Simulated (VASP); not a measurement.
# SrFeO3 in VASP: notebook

Runs on SrFeO3. Level: PBEsol. Tasks: single point.

All numbers are computed with VASP 6.6.1; they aren't measurements. Logs are shortened: lines on timing, memory, paths and dates and some standing lists are left out, and cuts for length are marked.

## (1) The cell of the first run

Symmetry: Pm-3m, No. 221, cubic system. The conventional cell has a = 3.829 Å, b = 3.829 Å, c = 3.829 Å, α = 90.00°, β = 90.00°, γ = 90.00°. Sr (site symmetry m-3m) has 12 O at 2.71 Å and 8 Fe at 3.32 Å within 3.6 Å. Fe (site symmetry m-3m) has 6 O at 1.91 Å within 2.5 Å. Within 2.5 Å of O (site symmetry 4/mmm) lie 2 Fe at 1.91 Å.

## (2) Single point, PBEsol, collinear spin, ferromagnetic start

INCAR reads:

```
SYSTEM = SrFeO3
ALGO = Normal
EDIFF = 1E-6
ENCUT = 600
GGA = PS
GGA_COMPAT = .False.
ISIF = 2
ISMEAR = -1
ISPIN = 2
LASPH = .True.
LCHARG = .False.
LMAXMIX = 4
LORBIT = 11
LREAL = .False.
LWAVE = .False.
MAGMOM = 0 2.4 0 0 0
NBANDS = 30
NELM = 200
PREC = Accurate
SIGMA = 0.05
```

KPOINTS reads:

```
k-points
0
Gamma
  7 7 7
  0 0 0
```

POSCAR reads:

```
SrFeO3
1.0
    3.8288140000      0.0000000000      0.0000000000
    0.0000000000      3.8288140000      0.0000000000
    0.0000000000      0.0000000000      3.8288140000
Sr Fe O
1 1 3
Direct
    0.0000000000      0.0000000000      0.0000000000
    0.5000000000      0.5000000000      0.5000000000
    0.0000000000      0.5000000000      0.5000000000
    0.5000000000      0.0000000000      0.5000000000
    0.5000000000      0.5000000000      0.0000000000
```

Potentials or basis: VASP PAW PBE potentials, release 64 (Sr_sv, Fe, O).

Launch:

```bash
$ cat potpaw_PBE.64/Sr_sv/POTCAR potpaw_PBE.64/Fe/POTCAR potpaw_PBE.64/O/POTCAR > POTCAR
$ mpirun -np 1 vasp_std > vasp.out
```

OUTCAR:

```text
SYSTEM = SrFeO3
   EDIFF = 1E-6
   ENCUT = 600
   GGA = PS
   ISIF = 2
   ISMEAR = -1
   ISPIN = 2
   LASPH = .True.
   LORBIT = 11
   LREAL = .False.
   NELM = 200
   PREC = Accurate

 ion  position               nearest neighbor table
   1  0.000  0.000  0.000-   3 2.71   4 2.71   5 2.71   3 2.71   4 2.71   3 2.71   5 2.71   3 2.71
                             4 2.71   5 2.71   4 2.71   5 2.71   2 3.32   2 3.32   2 3.32   2 3.32
   2  0.500  0.500  0.500-   3 1.91   4 1.91   5 1.91   5 1.91   4 1.91   3 1.91   1 3.32   1 3.32
                             1 3.32   1 3.32   1 3.32   1 3.32   1 3.32   1 3.32
   3  0.000  0.500  0.500-   2 1.91   2 1.91   1 2.71   1 2.71   1 2.71   1 2.71
   4  0.500  0.000  0.500-   2 1.91   2 1.91   1 2.71   1 2.71   1 2.71   1 2.71
   5  0.500  0.500  0.000-   2 1.91   2 1.91   1 2.71   1 2.71   1 2.71   1 2.71

  LATTYP: Found a simple cubic cell.
 ALAT       =     3.8288140000

  Lattice vectors:

 A1 = (   3.8288140000,   0.0000000000,   0.0000000000)
 A2 = (   0.0000000000,   3.8288140000,   0.0000000000)
 A3 = (   0.0000000000,   0.0000000000,   3.8288140000)

Analysis of symmetry for initial positions (statically):
=====================================================================
 Subroutine PRICEL returns:
 Original cell was already a primitive cell.

 Routine SETGRP: Setting up the symmetry group for a
 simple cubic supercell.

 Subroutine GETGRP returns: Found 48 space group operations
 (whereof 48 operations were pure point group operations)
 out of a pool of 48 trial point group operations.

The static configuration has the point symmetry O_h .

Analysis of symmetry for dynamics (positions and initial velocities):
=====================================================================
 Subroutine PRICEL returns:
 Original cell was already a primitive cell.

 Routine SETGRP: Setting up the symmetry group for a
 simple cubic supercell.

 Subroutine GETGRP returns: Found 48 space group operations
 (whereof 48 operations were pure point group operations)
 out of a pool of 48 trial point group operations.

The dynamic configuration has the point symmetry O_h .

Analysis of structural, dynamic, and magnetic symmetry:
=====================================================================
 Subroutine PRICEL returns:
 Original cell was already a primitive cell.

 Routine SETGRP: Setting up the symmetry group for a
 simple cubic supercell.

 Subroutine GETGRP returns: Found 48 space group operations
 (whereof 48 operations were pure point group operations)
 out of a pool of 48 trial point group operations.

The overall configuration has the point symmetry O_h .

 Subroutine INISYM returns: Found 48 space group operations
 (whereof 48 operations are pure point group operations),
 and found     1 'primitive' translations

----------------------------------------------------------------------------------------

                                     Primitive cell

  volume of cell :      56.1297

  direct lattice vectors                    reciprocal lattice vectors
     3.828814000  0.000000000  0.000000000     0.261177482  0.000000000  0.000000000
     0.000000000  3.828814000  0.000000000     0.000000000  0.261177482  0.000000000
     0.000000000  0.000000000  3.828814000     0.000000000  0.000000000  0.261177482

  length of vectors
     3.828814000  3.828814000  3.828814000     0.261177482  0.261177482  0.261177482

  position of ions in fractional coordinates (direct lattice)
     0.000000000  0.000000000  0.000000000
     0.500000000  0.500000000  0.500000000
     0.000000000  0.500000000  0.500000000
     0.500000000  0.000000000  0.500000000
     0.500000000  0.500000000  0.000000000

  ion indices of the primitive-cell ions
   primitive index   ion index
                 1           1
                 2           2
                 3           3
                 4           4
                 5           5

----------------------------------------------------------------------------------------

[... 24 lines left out ...]
 Following reciprocal coordinates:
            Coordinates               Weight
  0.000000  0.000000  0.000000      1.000000
  0.142857  0.000000  0.000000      6.000000
  0.285714  0.000000  0.000000      6.000000
  0.428571  0.000000  0.000000      6.000000
  0.142857  0.142857  0.000000     12.000000
  0.285714  0.142857  0.000000     24.000000
[... 12 lines left out ...]
  0.428571  0.428571  0.285714     24.000000
  0.428571  0.428571  0.428571      8.000000
   k-points           NKPTS =     20   k-points in BZ     NKDIM =     20   number of bands    NBANDS=     30
   number of dos      NEDOS =    301   number of ions     NIONS =      5
   total plane-waves  NPLWV =  32768
   dimension x,y,z NGX =    32 NGY =   32 NGZ =   32
   dimension x,y,z NGXF=    64 NGYF=   64 NGZF=   64
   ions per type =               1   1   3
   NGX,Y,Z   is equivalent  to a cutoff of  13.89, 13.89, 13.89 a.u.
   NGXF,Y,Z  is equivalent  to a cutoff of  27.79, 27.79, 27.79 a.u.
 SYSTEM =  SrFeO3
   PREC   = accura    normal or accurate (medium, high low for compatibility)
   ISTART =      0    job   : 0-new  1-cont  2-samecut
   ICHARG =      2    charge: 1-file 2-atom 10-const
   ISPIN  =      2    spin polarized calculation?
   LNONCOLLINEAR =      F non collinear calculations
   LSORBIT =      F    spin-orbit coupling
   LASPH  =      T    aspherical Exc in radial PAW
   ENCUT  =  600.0 eV  44.10 Ry    6.64 a.u.   7.65  7.65  7.65*2*pi/ulx,y,z
   NELM   =    200;   NELMIN=  2; NELMDL= -5     # of ELM steps
   EDIFF  = 0.1E-05   stopping-criterion for ELM
   LREAL  =      F    real-space projection
   EDIFFG = 0.1E-04   stopping-criterion for IOM
   NSW    =      0    number of steps for IOM
   IBRION =     -1    ionic relax: 0-MD 1-quasi-New 2-CG
   NFREE  =      0    steps in history (QN), initial steepest desc. (CG)
   ISIF   =      2    stress and relaxation
   ISYM   =      2    0-nonsym 1-usesym 2-fastsym
   POTIM  = 0.5000    time-step for ionic-motion
   TEBEG  =    0.0;   TEEND  =   0.0 temperature during run
   PSTRESS=    0.0 pullay stress
   NELECT =      36.0000    total number of electrons
   NUPDOWN=      -1.0000    fix difference up-down
   EMIN   =  10.00;   EMAX   =-10.00  energy-range for DOS
   EFERMI =   0.00;   METHOD = LEGACY
   ISMEAR =    -1;   SIGMA  =   0.05  broadening in eV -4-tet -1-fermi 0-gaus
   EFERMI_NEDOS =   21; number of points for ismear=-14 and -15
   IALGO  =     38    algorithm
   IMIX   =      4    mixing-type and parameters
     AMIX     =   0.40;   BMIX     =  1.00
     AMIX_MAG =   1.60;   BMIX_MAG =  1.00
  volume/ion in A,a.u.               =      11.23        75.76
  Fermi-wavevector in a.u.,A,eV,Ry     =   1.411816  2.667945 27.119460  1.993224
  Thomas-Fermi vector in A             =   2.533628
   LORBIT       =     11    0 simple, 1 ext, 2 COOP (PROOUT), +10 PAW based schemes
   GGA     = PS    functional components
   LHFCALC =     F    Hartree Fock is set to
   AEXX    =    0.0000 exact exchange contribution
   IVDW    =     0    specifies the selected vdW correction
   LEPSILON=     F    determine dielectric tensor
   LRPA    =     F    only Hartree local field effects (RPA)
 spin polarized calculation
  energy-cutoff  :      600.00
  volume of cell :       56.13
 maximum number of plane-waves:      1888
 NGX is ok and might be reduce to    32
   NGX = 15   NGY = 15   NGZ = 15

 number of electron      36.0000004 magnetization       3.3064910

 Free energy of the ion-electron system (eV)
  ---------------------------------------------------
  ext. energy  EPLUGINS =         0.00000000
  ---------------------------------------------------
  free energy    TOTEN  =       -36.68532981 eV

  energy without entropy =      -36.66866442  energy(sigma->0) =      -36.67699712

 E-fermi :   3.6172     XC(G=0): -11.7413

 val. band max:        3.5800665861   @ k =   0.1429   0.1429   0.1429
 cond. band min:       3.6445743430   @ k =   0.1429   0.1429   0.0000
 fundamental gap:      0.0645077570
 Fermi energy:         3.6171740938

 spin component 1

 k-point     1 :       0.0000    0.0000    0.0000
  band No.  band energies     occupation
      1     -29.2113      1.00000
      2     -15.1073      1.00000
      3     -13.5823      1.00000
      4     -13.5823      1.00000
      5     -11.2556      1.00000
      6     -11.2556      1.00000
[... 649 lines left out ...]
     29      17.9956      0.00000
     30      17.9956      0.00000
 Fermi energy:         3.6171740938

 spin component 2

 k-point     1 :       0.0000    0.0000    0.0000
  band No.  band energies     occupation
      1     -29.2008      1.00000
      2     -14.8347      1.00000
      3     -13.2616      1.00000
      4     -13.2616      1.00000
      5     -11.2403      1.00000
      6     -11.2403      1.00000
[... 649 lines left out ...]
     29      18.2298      0.00000
     30      18.2298      0.00000

------------------------ aborting loop because EDIFF is reached ----------------------------------------

  FORCE on cell =-STRESS in cart. coord.  units (eV):
  Direction    XX          YY          ZZ          XY          YZ          ZX
  --------------------------------------------------------------------------------------
  -------------------------------------------------------------------------------------
  Total       -1.9073216     -1.9073216     -1.9073216     -0.0000000      0.0000000      0.0000000
  in kB      -54.4429555    -54.4429555    -54.4429555     -0.0000000      0.0000000      0.0000000
  external PRESSURE =     -54.4429555 kB  Pullay stress =       0.0000000 kB

 VOLUME and BASIS-vectors are now :
 -----------------------------------------------------------------------------
  energy-cutoff  :      600.00
  volume of cell :       56.13
      direct lattice vectors                 reciprocal lattice vectors
     3.828814000  0.000000000  0.000000000     0.261177482  0.000000000  0.000000000
     0.000000000  3.828814000  0.000000000     0.000000000  0.261177482  0.000000000
     0.000000000  0.000000000  3.828814000     0.000000000  0.000000000  0.261177482

 POSITION                                       TOTAL-FORCE (eV/Angst)
 -----------------------------------------------------------------------------------
      0.00000      0.00000      0.00000         0.000000      0.000000      0.000000
      1.91441      1.91441      1.91441         0.000000      0.000000      0.000000
      0.00000      1.91441      1.91441         0.000000      0.000000      0.000000
      1.91441      0.00000      1.91441         0.000000      0.000000      0.000000
      1.91441      1.91441      0.00000         0.000000      0.000000      0.000000
 -----------------------------------------------------------------------------------
    total drift:                                0.000000     -0.000000     -0.000000

  FREE ENERGIE OF THE ION-ELECTRON SYSTEM (eV)
  ---------------------------------------------------
  free  energy   TOTEN  =       -36.6853298141 eV

  energy  without entropy=      -36.6686644195  energy(sigma->0) =      -36.67699712

 total charge

# of ion       s       p       d       tot
------------------------------------------
    1        1.999   5.767   0.220   7.985
    2        0.429   0.699   6.057   7.185
    3        1.558   3.410   0.000   4.968
    4        1.558   3.410   0.000   4.968
    5        1.558   3.410   0.000   4.968
--------------------------------------------------
tot          7.103  16.694   6.277  30.074

 magnetization (x)

# of ion       s       p       d       tot
------------------------------------------
    1        0.002   0.005   0.006   0.012
    2        0.012   0.010   2.666   2.687
    3        0.009   0.134   0.000   0.144
    4        0.009   0.134   0.000   0.144
    5        0.009   0.134   0.000   0.144
--------------------------------------------------
tot          0.042   0.418   2.672   3.131
```

Run time: 1.9 min. Hardware: 1 thread of Intel Xeon 8259CL, shared host; peak memory 0.24 GiB.

Results:

* Free energy: -36.6853 eV
* Pressure: -5.4 GPa
* Net moment: 3.31 μB per cell
* Site moments: Sr +0.01; Fe +2.69; O +0.14 μB
* Valence electrons inside the program's atomic spheres: Sr 7.99; Fe 7.18; O 4.97

Caveat: the cell stands under tension; the PAW data sets were made with another functional, which shifts forces and pressure a little; a cell with one magnetic atom can't hold antiferromagnetic order, which such compounds often take; semilocal functionals often make such compounds metallic where correlation or magnetic order opens a gap, which also shifts bond lengths.

## (3) Single point, PBEsol, collinear spin, ferromagnetic start

This run uses another cell than the first one, of 10.85 Å³/atom.

INCAR reads:

```
SYSTEM = SrFeO3
PREC     = Accurate       ! precision mode
ENCUT    = 600            ! plane-wave cutoff, eV
EDIFF    = 1E-6           ! SCF threshold, eV
ISMEAR   = -1             ! smearing method
SIGMA    = 0.05           ! smearing width, eV
LREAL    = .False.        ! projectors in reciprocal space
LASPH    = .True.         ! aspherical terms in the spheres
NELM     = 200            ! most SCF steps
ALGO     = Normal         ! electronic algorithm
ISIF     = 2              ! what is computed and relaxed
LWAVE    = .False.        ! write WAVECAR
LCHARG   = .False.        ! write CHGCAR
ISPIN    = 2              ! spin polarisation
MAGMOM   = 0 2.4 0 0 0    ! initial moments
LORBIT   = 11             ! projections on sites
LMAXMIX  = 4              ! l up to which the mixer works
GGA      = PS             ! functional
NBANDS   = 30             ! bands
GGA_COMPAT= .False.
```

KPOINTS reads:

```
regular mesh
0
Gamma
  7 7 7
  0 0 0
```

POSCAR: that of step 2 with these lines changed.

```diff
@@ -2,4 +2,4 @@
 1.0
-    3.8288140000      0.0000000000      0.0000000000
-    0.0000000000      3.8288140000      0.0000000000
+    3.7640109821      0.0000000000      0.0000000000
+    0.0000000000      3.7640109821      0.0000000000
     0.0000000000      0.0000000000      3.8288140000
```

Potentials or basis: VASP PAW PBE potentials, release 64 (Sr_sv, Fe, O).

Launch:

```bash
$ cat potpaw_PBE.64/Sr_sv/POTCAR potpaw_PBE.64/Fe/POTCAR potpaw_PBE.64/O/POTCAR > POTCAR
$ mpirun -np 1 vasp_std > vasp.out
```

It took 4.5 min on 1 thread of Intel Xeon 8259CL, shared host; peak memory 0.28 GiB.

It converged, with:

* Free energy: -36.7087 eV
* Pressure: 0.0 GPa
* Net moment: 3.21 μB per cell
* Site moments: Sr +0.01; Fe +2.60; O +0.15, +0.13 (each value once) μB
* Valence electrons inside the program's atomic spheres: Sr 8.01; Fe 7.30; O 4.99, 4.98 (each value once)

Stress tensor (GPa, compression positive):
```
 1.05  0.00  0.00
 0.00  1.05  0.00
 0.00  0.00 -2.17
```

Levels at points of the mesh, in eV from the Fermi level:
Spin up:
| k point | band 18 | band 19 | band 20 | band 21 | band 22 | band 23 |
| --- | --- | --- | --- | --- | --- | --- |
| (0.00, 0.00, 0.00) | -1.94 | -1.24 | -1.24 | -1.24 | 4.88 | 5.05 |
Spin down:
```csv
k point,band 14,band 15,band 16,band 17,band 18,band 19
"(0.00, 0.00, 0.00)",-0.97,-0.97,-0.97,-0.80,-0.80,-0.80
```

Caveat: the PAW data sets were made with another functional, which shifts forces and pressure a little; a cell with one magnetic atom can't hold antiferromagnetic order, which such compounds often take; semilocal functionals often make such compounds metallic where correlation or magnetic order opens a gap, which also shifts bond lengths.
